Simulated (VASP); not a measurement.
# Cr2CdSe4: magnetic orders, part 2 of 3

Is Cr2CdSe4 a ferromagnet or an antiferromagnet at this level? The start is a cell from a database of measured crystal structures.

VASP 6.6.1, plane waves and PAW; the level of theory is named at each step.

Still holding for the runs below: The magnetic state follows from one typed start and may not be the lowest.

So far: Starting point; Magnetic order, start order ferro.

### Step 2. Magnetic order, start order ferro (continued)

Level of this step: PBE, DFT+U (Cr d 3.5 eV), spin-polarised, from parallel moments; plane waves and PAW (Cr_pv, Cd, Se) (VASP).

Spin density in the ac plane at fractional y = 0.389, with atoms of Se within 0.2 Å of it.

Values in units of 1e-2 e/Å³, 11 rows by 16 columns, each cell a mean:
```
-1.0 -0.2 -0.3 -1.1 -1.6 -0.7 -1.2 -1.4 -0.5 -0.2 -0.7 -2.5 -3.8 -2.2 -3.0 -2.9
-1.9  0.0  0.4 -0.7 -3.0 -1.3  1.5 -2.7 -2.2 -0.2  0.4 -0.7 -2.8 -1.2  0.4 -3.2
-1.9  0.3  1.7  1.6 -0.4 -3.0 -2.7 -3.4 -3.3 -0.5  1.5  1.7  0.3 -1.9 -3.4 -3.7
-1.1  0.0  1.3  2.1  1.5 -0.1 -1.3 -1.8 -1.5 -0.4  1.0  2.1  1.7  0.5 -0.8 -1.5
-0.3 -0.2  0.0 -0.1 -0.6 -0.9 -0.6  0.2  0.7  0.4 -0.3 -0.7 -0.6 -0.3 -0.2 -0.2
-0.2 -0.1 -0.4 -1.3 -3.1 -3.6 -3.2 -1.9  0.2  0.6 -0.7 -3.1 -3.7 -3.2 -2.1 -0.7
-0.3 -0.1 -0.1 -0.5 -1.5 -0.4  1.5 -2.9 -2.4 -0.4 -0.5 -2.8 -2.7  1.5 -0.8 -1.1
-0.2  0.0  0.1  0.0 -0.1 -0.5 -1.0 -3.1 -3.2 -0.6  0.7 -0.1 -2.4 -2.9 -1.8 -0.9
-0.3  0.0  0.1  0.1  0.1 -0.1 -0.6 -1.4 -1.4 -0.1  1.6  2.3  1.1 -0.7 -1.6 -1.1
-0.2 -0.1  0.0  0.1  0.1  0.0 -0.1 -0.2 -0.3  0.0  0.6  1.3  1.3  0.6 -0.1 -0.3
-0.2 -0.1 -0.2 -0.3 -0.1 -0.2 -0.3 -0.2 -0.1 -0.2 -0.6 -1.2 -1.4 -1.5 -1.2 -0.6
```
Columns run along a (7.6 Å), rows up along c (7.6 Å). Atoms in or near the plane, at fractional coordinates: Se at (0.39, 0.39), Se at (0.39, 0.83), Se at (0.86, 0.86), Se at (0.83, 0.39).

Valence density in the ac plane at fractional y = 0.389, with atoms of Se within 0.2 Å of it. It is the smooth field of the valence electrons, not physical close to the nuclei.

Ten even steps from '0' (-0.05 e/Å³) to '9' (0.93 e/Å³), each cell a mean:
```
101125776311012588863
211136888731112586576
421126843763112486158
631124850485211268668
631113686686311136888
421111357886321112455
211111224554221111222
111112222222222211111
001123332211122332110
000124664211124665311
100136888631125888631
111126855862225864773
211125840584224760386
422223774586322585487
433443478886322368887
334775335664321134665
223697422232211112232
112467421111111111111
011234321100111111111
001123321100011233210
000123442110012466421
```
Columns run along a (7.6 Å), rows up along c (7.6 Å). Atoms in or near the plane, at fractional coordinates: Se at (0.39, 0.39), Se at (0.39, 0.83), Se at (0.86, 0.86), Se at (0.83, 0.39).

The largest moment at the end is 3.24 μB, and the moments of the cell sum to 12.00 μB.

### Step 3. Magnetic order, start order antiferro

This step: PBE, DFT+U (Cr d 3.5 eV), spin-polarised, from moments of both signs; plane waves and PAW (Cr_pv, Cd, Se) (VASP 6.6.1).

Input file INCAR:

```
SYSTEM = Cr2CdSe4
PREC = Normal
ENCUT = 350
EDIFF = 1E-06
NELM = 150
ISMEAR = -1
SIGMA = 0.1
LREAL = .FALSE.
ALGO = Normal
GGA = PE
NBANDS = 77
ISPIN = 2
MAGMOM = 3 3 -3 -3 0 0 0 0 0 0 0 0 0 0
LDAU = .TRUE.
LDAUTYPE = 2
LDAUL = 2 -1 -1
LDAUU = 3.5 0 0
LDAUJ = 0 0 0
LDAUPRINT = 1
LASPH = .TRUE.
LMAXMIX = 4
LORBIT = 11
LWAVE = .FALSE.
LCHARG = .TRUE.
KPAR = 4
AMIX = 0.2
BMIX = 1E-04
AMIX_MAG = 0.8
BMIX_MAG = 1E-04
```

Input file POSCAR:

```
Cr2CdSe4
1.0
    0.0000000000      5.3700000000      5.3700000000
    5.3700000000      0.0000000000      5.3700000000
    5.3700000000      5.3700000000      0.0000000000
Cr Cd Se
4 2 8
Direct
    0.6250000000      0.6250000000      0.6250000000
    0.1250000000      0.6250000000      0.6250000000
    0.6250000000      0.6250000000      0.1250000000
    0.6250000000      0.1250000000      0.6250000000
    0.0000000000      0.0000000000      0.0000000000
    0.2500000000      0.2500000000      0.2500000000
    0.3894000000      0.3894000000      0.3894000000
    0.4182000000      0.8606000000      0.8606000000
    0.3894000000      0.3894000000      0.8318000000
    0.8606000000      0.4182000000      0.8606000000
    0.8318000000      0.3894000000      0.3894000000
    0.8606000000      0.8606000000      0.8606000000
    0.3894000000      0.8318000000      0.3894000000
    0.8606000000      0.8606000000      0.4182000000
```

Input file KPOINTS:

```
Automatic mesh
0
Gamma
6 6 6
0 0 0
```

The projector-augmented-wave data sets are Cr_pv, Cd and Se (PBE family, release 64).

Launch:

```sh
$ mpirun -np 4 vasp_std
```

The program printed:

```text
[... set-up lines as in an earlier step ...]
 entering main loop
       N       E                     dE             d eps       ncg     rms          rms(c)
DAV:   1     0.952416000830E+03    0.95242E+03   -0.49504E+04 10816   0.111E+03
DAV:   2     0.243675752525E+02   -0.92805E+03   -0.88519E+03  9972   0.340E+02
DAV:   3    -0.654043218404E+02   -0.89772E+02   -0.87677E+02 11496   0.104E+02
DAV:   4    -0.682263114354E+02   -0.28220E+01   -0.28090E+01 11008   0.167E+01
DAV:   5    -0.682813447230E+02   -0.55033E-01   -0.54992E-01 12196   0.250E+00    0.256E+01
DAV:   6    -0.662813158774E+02    0.20000E+01   -0.31363E+01 11221   0.273E+01    0.155E+01
DAV:   7    -0.666131770266E+02   -0.33186E+00   -0.40822E+00 10421   0.938E+00    0.126E+01
DAV:   8    -0.666790209481E+02   -0.65844E-01   -0.13075E+00 11199   0.590E+00    0.840E+00
DAV:   9    -0.667810449374E+02   -0.10202E+00   -0.41696E-01 10485   0.372E+00    0.270E+00
DAV:  10    -0.668038739274E+02   -0.22829E-01   -0.20576E-02 10136   0.837E-01    0.108E+00
DAV:  11    -0.668090611853E+02   -0.51873E-02   -0.12394E-02 10912   0.826E-01    0.439E-01
DAV:  12    -0.668096641170E+02   -0.60293E-03   -0.63605E-03 10744   0.355E-01    0.175E-01
DAV:  13    -0.668098939773E+02   -0.22986E-03   -0.66208E-04 11423   0.879E-02    0.120E-01
DAV:  14    -0.668100689117E+02   -0.17493E-03   -0.10123E-04 12787   0.527E-02    0.624E-02
DAV:  15    -0.668101146139E+02   -0.45702E-04   -0.48685E-05 10601   0.283E-02    0.286E-02
DAV:  16    -0.668101262190E+02   -0.11605E-04   -0.12884E-05 11304   0.191E-02    0.809E-03
DAV:  17    -0.668101265683E+02   -0.34926E-06   -0.28791E-06  8824   0.946E-03
   1 F= -.66810127E+02 E0= -.66807309E+02  d E =-.563585E-02  mag=     0.0000
```

Elapsed: 2.5 min, on 4 MPI ranks of AMD EPYC 9R45, shared host; peak memory 2.5 GiB.

Parts of OUTCAR (step 3):

```text
 Found     30 irreducible k-points:

   k-points           NKPTS =     30   k-points in BZ     NKDIM =     30   number of bands    NBANDS=     77

   NELECT =     120.0000    total number of electrons

atom =   1  type =  1  l = 2

 onsite density matrix

spin component  1

  0.9143 -0.0027  0.0023 -0.0029 -0.0018
 -0.0027  0.9105 -0.0003 -0.0027  0.0005
  0.0023 -0.0003  0.4141  0.0004 -0.0086
 -0.0029 -0.0027  0.0004  0.9143 -0.0029
 -0.0018  0.0005 -0.0086 -0.0029  0.4240

spin component  2

  0.0239  0.0008 -0.0032  0.0010 -0.0002
  0.0008  0.0271  0.0013  0.0008 -0.0022
 -0.0032  0.0013  0.1954  0.0018  0.0044
  0.0010  0.0008  0.0018  0.0239  0.0027
 -0.0002 -0.0022  0.0044  0.0027  0.1903

 occupancies and eigenvectors

  o =  0.0228  v =  0.0000  0.0000  0.0000  0.0000  0.0000 -0.7069  0.0000 -0.0203  0.7069 -0.0117      0.0000  0.0000  0.0000  0.0000  0.0000  0.0000  0.0000  0.0000  0.0000  0.0000
  o =  0.0244  v =  0.0000  0.0000  0.0000  0.0000  0.0000  0.6472 -0.4026  0.0089  0.6472 -0.0154      0.0000  0.0000  0.0000  0.0000  0.0000  0.0000  0.0000  0.0000  0.0000  0.0000
  o =  0.0276  v =  0.0000  0.0000  0.0000  0.0000  0.0000 -0.2848 -0.9153  0.0048 -0.2848 -0.0084      0.0000  0.0000  0.0000  0.0000  0.0000  0.0000  0.0000  0.0000  0.0000  0.0000
  o =  0.1878  v =  0.0000  0.0000  0.0000  0.0000  0.0000 -0.0088  0.0160  0.4999 -0.0088 -0.8658      0.0000  0.0000  0.0000  0.0000  0.0000  0.0000  0.0000  0.0000  0.0000  0.0000
  o =  0.1980  v =  0.0000  0.0000  0.0000  0.0000  0.0000  0.0166 -0.0000 -0.8658 -0.0166 -0.4999      0.0000  0.0000  0.0000  0.0000  0.0000  0.0000  0.0000  0.0000  0.0000  0.0000
  o =  0.4092  v =  0.0022 -0.0000 -0.8660 -0.0022 -0.5000  0.0000  0.0000  0.0000  0.0000  0.0000      0.0000  0.0000  0.0000  0.0000  0.0000  0.0000  0.0000  0.0000  0.0000  0.0000
  o =  0.4290  v = -0.0055  0.0010  0.5000 -0.0055 -0.8660  0.0000  0.0000  0.0000  0.0000  0.0000      0.0000  0.0000  0.0000  0.0000  0.0000  0.0000  0.0000  0.0000  0.0000  0.0000
  o =  0.9071  v =  0.4656  0.7526  0.0022  0.4656 -0.0038  0.0000  0.0000  0.0000  0.0000  0.0000      0.0000  0.0000  0.0000  0.0000  0.0000  0.0000  0.0000  0.0000  0.0000  0.0000
  o =  0.9148  v =  0.5322 -0.6585  0.0033  0.5322 -0.0057  0.0000  0.0000  0.0000  0.0000  0.0000      0.0000  0.0000  0.0000  0.0000  0.0000  0.0000  0.0000  0.0000  0.0000  0.0000
  o =  0.9172  v =  0.7071  0.0000  0.0026 -0.7071  0.0015  0.0000  0.0000  0.0000  0.0000  0.0000      0.0000  0.0000  0.0000  0.0000  0.0000  0.0000  0.0000  0.0000  0.0000  0.0000

atom =   2  type =  1  l = 2

 onsite density matrix

spin component  1

  0.9143  0.0027 -0.0023 -0.0029  0.0018
  0.0027  0.9105 -0.0003  0.0027  0.0005
 -0.0023 -0.0003  0.4141 -0.0004 -0.0086
 -0.0029  0.0027 -0.0004  0.9143  0.0029
  0.0018  0.0005 -0.0086  0.0029  0.4240

spin component  2

  0.0239 -0.0008  0.0032  0.0010  0.0002
 -0.0008  0.0271  0.0013 -0.0008 -0.0022
  0.0032  0.0013  0.1954 -0.0018  0.0044
  0.0010 -0.0008 -0.0018  0.0239 -0.0027
  0.0002 -0.0022  0.0044 -0.0027  0.1903

 occupancies and eigenvectors

  o =  0.0228  v =  0.0000  0.0000  0.0000  0.0000  0.0000  0.7069  0.0000 -0.0203 -0.7069 -0.0117      0.0000  0.0000  0.0000  0.0000  0.0000  0.0000  0.0000  0.0000  0.0000  0.0000
  o =  0.0244  v =  0.0000  0.0000  0.0000  0.0000  0.0000 -0.6472 -0.4026  0.0089 -0.6472 -0.0154      0.0000  0.0000  0.0000  0.0000  0.0000  0.0000  0.0000  0.0000  0.0000  0.0000
  o =  0.0276  v =  0.0000  0.0000  0.0000  0.0000  0.0000  0.2848 -0.9153  0.0048  0.2848 -0.0084      0.0000  0.0000  0.0000  0.0000  0.0000  0.0000  0.0000  0.0000  0.0000  0.0000
  o =  0.1878  v =  0.0000  0.0000  0.0000  0.0000  0.0000  0.0088  0.0160  0.4999  0.0088 -0.8658      0.0000  0.0000  0.0000  0.0000  0.0000  0.0000  0.0000  0.0000  0.0000  0.0000
  o =  0.1980  v =  0.0000  0.0000  0.0000  0.0000  0.0000 -0.0166 -0.0000 -0.8658  0.0166 -0.4999      0.0000  0.0000  0.0000  0.0000  0.0000  0.0000  0.0000  0.0000  0.0000  0.0000
  o =  0.4092  v =  0.0022  0.0000  0.8660 -0.0022  0.5000  0.0000  0.0000  0.0000  0.0000  0.0000      0.0000  0.0000  0.0000  0.0000  0.0000  0.0000  0.0000  0.0000  0.0000  0.0000
  o =  0.4290  v = -0.0055 -0.0010 -0.5000 -0.0055  0.8660  0.0000  0.0000  0.0000  0.0000  0.0000      0.0000  0.0000  0.0000  0.0000  0.0000  0.0000  0.0000  0.0000  0.0000  0.0000
  o =  0.9071  v =  0.4656 -0.7526 -0.0022  0.4656  0.0038  0.0000  0.0000  0.0000  0.0000  0.0000      0.0000  0.0000  0.0000  0.0000  0.0000  0.0000  0.0000  0.0000  0.0000  0.0000
  o =  0.9148  v = -0.5322 -0.6585  0.0033 -0.5322 -0.0057  0.0000  0.0000  0.0000  0.0000  0.0000      0.0000  0.0000  0.0000  0.0000  0.0000  0.0000  0.0000  0.0000  0.0000  0.0000
  o =  0.9172  v =  0.7071  0.0000 -0.0026 -0.7071 -0.0015  0.0000  0.0000  0.0000  0.0000  0.0000      0.0000  0.0000  0.0000  0.0000  0.0000  0.0000  0.0000  0.0000  0.0000  0.0000

atom =   3  type =  1  l = 2

 onsite density matrix

spin component  1

  0.0239 -0.0008 -0.0032 -0.0010 -0.0002
 -0.0008  0.0271 -0.0013  0.0008  0.0022
 -0.0032 -0.0013  0.1954 -0.0018  0.0044
 -0.0010  0.0008 -0.0018  0.0239 -0.0027
 -0.0002  0.0022  0.0044 -0.0027  0.1903

spin component  2

  0.9143  0.0027  0.0023  0.0029 -0.0018
  0.0027  0.9105  0.0003 -0.0027 -0.0005
  0.0023  0.0003  0.4141 -0.0004 -0.0086
[...]
o =  0.4092  v =  0.0000  0.0000  0.0000  0.0000  0.0000  0.0022 -0.0000  0.8660  0.0022  0.5000      0.0000  0.0000  0.0000  0.0000  0.0000  0.0000  0.0000  0.0000  0.0000  0.0000
  o =  0.4290  v =  0.0000  0.0000  0.0000  0.0000  0.0000 -0.0055  0.0010 -0.5000  0.0055  0.8660      0.0000  0.0000  0.0000  0.0000  0.0000  0.0000  0.0000  0.0000  0.0000  0.0000
  o =  0.9071  v =  0.0000  0.0000  0.0000  0.0000  0.0000  0.4656  0.7526 -0.0022 -0.4656  0.0038      0.0000  0.0000  0.0000  0.0000  0.0000  0.0000  0.0000  0.0000  0.0000  0.0000
  o =  0.9148  v =  0.0000  0.0000  0.0000  0.0000  0.0000 -0.5322  0.6585  0.0033  0.5322 -0.0057      0.0000  0.0000  0.0000  0.0000  0.0000  0.0000  0.0000  0.0000  0.0000  0.0000
  o =  0.9172  v =  0.0000  0.0000  0.0000  0.0000  0.0000  0.7071 -0.0000 -0.0026  0.7071 -0.0015      0.0000  0.0000  0.0000  0.0000  0.0000  0.0000  0.0000  0.0000  0.0000  0.0000

 E-fermi :   4.0862

 spin component 1
 k-point     1 :       0.0000    0.0000    0.0000
  band No.  band energies     occupation
    ...
     56       2.2771      1.00000
     57       2.5425      1.00000
     58       3.7000      0.97942
     59       3.7039      0.97861
     60       3.7108      0.97713
     61       5.1645      0.00002
     62       5.4353      0.00000
     63       5.4804      0.00000
     64       5.6024      0.00000
     65       5.8005      0.00000
    ...

 k-point     2 :       0.1667    0.0000    0.0000
  band No.  band energies     occupation
    ...
     56       2.3245      1.00000
     57       2.4199      1.00000
     58       3.1018      0.99995
     59       3.6568      0.98654
     60       3.6612      0.98594
     61       5.2883      0.00001
     62       5.3257      0.00000
     63       5.4486      0.00000
     64       5.6254      0.00000
     65       5.7261      0.00000
    ...

 k-point     3 :       0.3333    0.0000    0.0000
  band No.  band energies     occupation
    ...
     56       2.3975      1.00000
     57       2.4808      1.00000
     58       2.5933      1.00000
     59       3.4548      0.99819
     60       3.4806      0.99766
     61       5.1370      0.00003
     62       5.1973      0.00001
     63       5.3904      0.00000
     64       5.4113      0.00000
     65       6.1163      0.00000
    ...

 k-point     4 :       0.5000    0.0000    0.0000
  band No.  band energies     occupation
    ...
     56       2.4732      1.00000
     57       2.6619      1.00000
     58       2.8516      1.00000
     59       3.2538      0.99976
     60       3.2542      0.99976
     61       5.0646      0.00006
     62       5.1656      0.00002
     63       5.3140      0.00000
     64       5.3615      0.00000
     65       6.2242      0.00000
    ...

  Total        9.4973011      9.0994586      9.0994586      0.0000000      0.0000000     -0.0000000
  in kB       49.1312639     47.0731524     47.0731524      0.0000000      0.0000000     -0.0000000
  external PRESSURE =      47.7591896 kB  Pullay stress =       0.0000000 kB

 POSITION                                       TOTAL-FORCE (eV/Angst)
 -----------------------------------------------------------------------------------
      6.71250      6.71250      6.71250        -0.000000     -0.000000     -0.000000
      6.71250      4.02750      4.02750         0.000000     -0.000000     -0.000000
      4.02750      4.02750      6.71250         0.000000     -0.000000     -0.000000
      4.02750      6.71250      4.02750        -0.000000     -0.000000     -0.000000
      0.00000      0.00000      0.00000         0.000000     -0.000000     -0.000000
      2.68500      2.68500      2.68500        -0.000000     -0.000000     -0.000000
      4.18216      4.18216      4.18216        -0.146988     -0.125880     -0.125880
      9.24284      6.86716      6.86716         0.146988     -0.125880     -0.125880
      6.55784      6.55784      4.18216         0.146988      0.125880     -0.125880
      6.86716      9.24284      6.86716        -0.146988      0.125880     -0.125880
      4.18216      6.55784      6.55784        -0.146988      0.125880      0.125880
      9.24284      9.24284      9.24284         0.146988      0.125880      0.125880
      6.55784      4.18216      6.55784         0.146988     -0.125880      0.125880
      6.86716      6.86716      9.24284        -0.146988     -0.125880      0.125880
 -----------------------------------------------------------------------------------
    total drift:                                0.000000      0.000000      0.000000

  FREE ENERGIE OF THE ION-ELECTRON SYSTEM (eV)
  ---------------------------------------------------
  free  energy   TOTEN  =       -66.8101265683 eV

  energy  without entropy=      -66.8044907185  energy(sigma->0) =      -66.80730864

 total charge
# of ion       s       p       d       tot
------------------------------------------
    1        0.277   6.258   4.015  10.549
    2        0.277   6.258   4.015  10.549
    3        0.277   6.258   4.015  10.549
    4        0.277   6.258   4.015  10.549
    5        0.458   0.339   9.531  10.328
    6        0.458   0.339   9.531  10.328
    7        1.445   2.434   0.032   3.911
    8        1.445   2.434   0.032   3.911
    9        1.445   2.434   0.032   3.911
   10        1.445   2.434   0.032   3.911
   11        1.445   2.434   0.032   3.911
   12        1.445   2.434   0.032   3.911
   13        1.445   2.434   0.032   3.911
   14        1.445   2.434   0.032   3.911
--------------------------------------------------
tot         13.580  45.181  35.377  94.138

 magnetization (x)
# of ion       s       p       d       tot
------------------------------------------
    1        0.030   0.032   3.108   3.170
    2        0.030   0.032   3.108   3.170
    3       -0.030  -0.032  -3.108  -3.170
    4       -0.030  -0.032  -3.108  -3.170
    5        0.000   0.000   0.000   0.000
    6        0.000   0.000   0.000   0.000
    7        0.003   0.046  -0.003   0.046
    8        0.003   0.046  -0.003   0.046
    9       -0.003  -0.046   0.003  -0.046
   10       -0.003  -0.046   0.003  -0.046
   11        0.003   0.046  -0.003   0.046
   12        0.003   0.046  -0.003   0.046
   13       -0.003  -0.046   0.003  -0.046
   14       -0.003  -0.046   0.003  -0.046
--------------------------------------------------
tot         -0.000   0.000  -0.000  -0.000

[... 7 parts as in an earlier step ...]

[... 8 further parts left out ...]
```

This step gave:

```yaml
free_energy_toten: -66.8101 eV
energy_at_zero_smearing: -66.8073 eV
fermi_energy: 4.086 eV
gap_on_the_k_mesh: 0.6616 eV
least_direct_gap_on_the_k_mesh: 1.322 eV
```

Spin moment in the PAW sphere by atom:

```
atom  spin moment in the PAW sphere (μB)
 Cr1                                3.17
 Cr2                                3.17
 Cr3                               -3.17
 Cr4                               -3.17
 Cd5                                0.00
 Cd6                                0.00
 Se7                                0.05
 Se8                                0.05
 Se9                               -0.05
Se10                               -0.05
Se11                                0.05
Se12                                0.05
Se13                               -0.05
Se14                               -0.05
```

Force by atom:

```
atom  x (eV/Å)  y (eV/Å)  z (eV/Å)   size
 Cr1     0.000     0.000     0.000  0.000
 Cr2     0.000     0.000     0.000  0.000
 Cr3     0.000     0.000     0.000  0.000
 Cr4     0.000     0.000     0.000  0.000
 Cd5     0.000     0.000     0.000  0.000
 Cd6     0.000     0.000     0.000  0.000
 Se7    -0.147    -0.126    -0.126  0.231
 Se8     0.147    -0.126    -0.126  0.231
 Se9     0.147     0.126    -0.126  0.231
Se10    -0.147     0.126    -0.126  0.231
Se11    -0.147     0.126     0.126  0.231
Se12     0.147     0.126     0.126  0.231
Se13     0.147    -0.126     0.126  0.231
Se14    -0.147    -0.126     0.126  0.231
```

Spin density in the ac plane at fractional y = 0.389, with atoms of Se within 0.2 Å of it.

Ten even steps from '0' (-3.83 × 1e-2 e/Å³) to '9' (4.02 × 1e-2 e/Å³), each cell a mean:
```
444434664344443357633
344432354223443115521
134430045102444202530
135542025302455411451
345664225522466643454
456776545654567765455
556777655555567776555
555666654444456666555
445555544433445555554
444443334433344333444
444443224554445422344
544554324775557852345
555555543797557984455
555555654698545896456
554445555566543566555
554444554455432245544
444444444444421123444
444444444444432223444
444455544444443333444
444455554444444555444
444445654444444577544
```
Columns run along a (7.6 Å), rows up along c (7.6 Å). Atoms in or near the plane, at fractional coordinates: Se at (0.39, 0.39), Se at (0.39, 0.83), Se at (0.86, 0.86), Se at (0.83, 0.39).

Valence density in the ac plane at fractional y = 0.389, with atoms of Se within 0.2 Å of it. It is the smooth field of the valence electrons, not physical close to the nuclei.

Ten even steps from '0' (-0.05 e/Å³) to '9' (0.93 e/Å³), each cell a mean:
```
101125776311012588863
211136888731112586576
421126843763112486158
631124850485211268668
632113686686311136888
421111357886321112455
211111224554221111122
111112222222222211111
001123332211122332110
000124664211124665311
100136888631125888631
111126855862225864773
211125840584224760386
422223774586322585487
433443478886322368887
334775335664321134665
223697422232211112232
112467421111111111111
011234321100111111111
001123321100011233210
000123442110012466421
```
Columns run along a (7.6 Å), rows up along c (7.6 Å). Atoms in or near the plane, at fractional coordinates: Se at (0.39, 0.39), Se at (0.39, 0.83), Se at (0.86, 0.86), Se at (0.83, 0.39).

The largest moment at the end is 3.17 μB, and the moments of the cell sum to 0.00 μB.

[end of part 2 of 3]

[Lines on the potential files, build, host, timing and source positions are cut from VASP's logs without a mark.]

[Logs are printed without paths, hosts, clocks, repeated set-up lines and the standing remarks that a program may print on its own settings, such as how far it seeks lower states.]

[Hosts, paths, dates, database ids (printed as entryN), source tags and the programs' standing remarks are cut or masked in the printed files.]

[Runs that stopped without an error message from VASP are left out.]

[In band tables of VASP the shares of atoms and orbitals are scaled to a sum of 1 inside the atoms' spheres.]
